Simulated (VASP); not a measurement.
## Zr (Zirconium): energy above the fitted minimum against volume, fitted and tested on a withheld row

System: Zr (Zirconium), 2 Zr in the cell, space group P6_3/mmc. From the study “Zr (Zirconium) with PBE + D3(BJ): from relaxation to properties”.

Method: Birch-Murnaghan fit, PBE with D3(BJ); plane waves and PAW (VASP 6.6.1). The k-sampling is coarse for a metal, so the Fermi level, pressures and the shape of the cell carry errors. All values are for a static lattice at zero temperature.

Results; the value marked ? is withheld:

| volume (Å³/atom) | energy above the fitted minimum (eV/atom) |
| --- | --- |
| 21.076 | 0.02979 |
| 21.525 | 0.01348 |
| 21.973 | 0.00372 |
| 22.422 | 0.00005 |
| 22.87 | ? |
| 23.318 | 0.00895 |
| 23.767 | 0.02061 |

Q: Choose a law, fit it, and give the withheld energy above the fitted minimum (volume = 22.87 Å³/atom).

**Law.** Energy against volume follows the Birch–Murnaghan form, which is a polynomial in the Eulerian strain: third order, a cubic in t = (V/22.422)^(−2/3) − 1. In symbols, E = c0 + c1 t + c2 t² + c3 t³, with energy above the fitted minimum in eV/atom.

**Fit.** Least squares on 6 rows gives c0 = 6.1994e-5, c1 = 0.0605502, c2 = 15.5462 and c3 = -5.53307.

| volume (Å³/atom) | t | computed | fit | computed − fit |
| --- | --- | --- | --- | --- |
| 21.076 | 0.042135 | 0.02979 | 0.029800 | -0.000010 |
| 21.525 | 0.027592 | 0.01348 | 0.013452 | 0.000028 |
| 21.973 | 0.013577 | 0.00372 | 0.003736 | -0.000016 |
| 22.422 | 0 | 0.00005 | 0.000062 | -0.000012 |
| 23.318 | -0.025784 | 0.00895 | 0.008931 | 0.000019 |
| 23.767 | -0.038092 | 0.02061 | 0.020619 | -0.000009 |

The slope vanishes at t = -0.001945, so the minimum lies at V = 22.422 × (1 + t)^(−3/2) = 22.49 Å³/atom. There B = V d²E/dV² = (4/9)(1 + t)² (d²E/dt²) / V = 98.3 GPa.

**Prediction.** At volume = 22.87 Å³/atom, t = -0.013102, so the law predicts 0.001950 eV/atom. The computed value is 0.00196 eV/atom, 0.000010 above the prediction. The row lies between fitted rows, so this is an interpolation. The miss is smaller than the rms residual of the fit, 0.000017.

Measured cost of this study's runs, whether or not they are used above (VASP, PBE+D3(BJ), Zr, 2 atoms, cutoff 400 eV), all on 2 MPI ranks of AMD EPYC 7R43 (Zen 3), shared host:

| run | k-mesh | runs | wall time |
| --- | --- | --- | --- |
| cell relaxation | 7×7×4 | 2 | 18 to 21 s each |
| SCF | 7×7×4 | 6 | 6 to 10 s each |
| SCF and bands | 7×7×4 | 1 | 46 s |
| SCF and DOS | 10×10×6 | 1 | 24 s |

[Hosts, paths, dates, database ids (printed as entryN), source tags and the programs' standing remarks are cut or masked in the printed files.]

[A measured line is paired with the nearest computed mode of its activity, which favours agreement.]

[In band tables of VASP the shares of atoms and orbitals are scaled to a sum of 1 inside the atoms' spheres.]
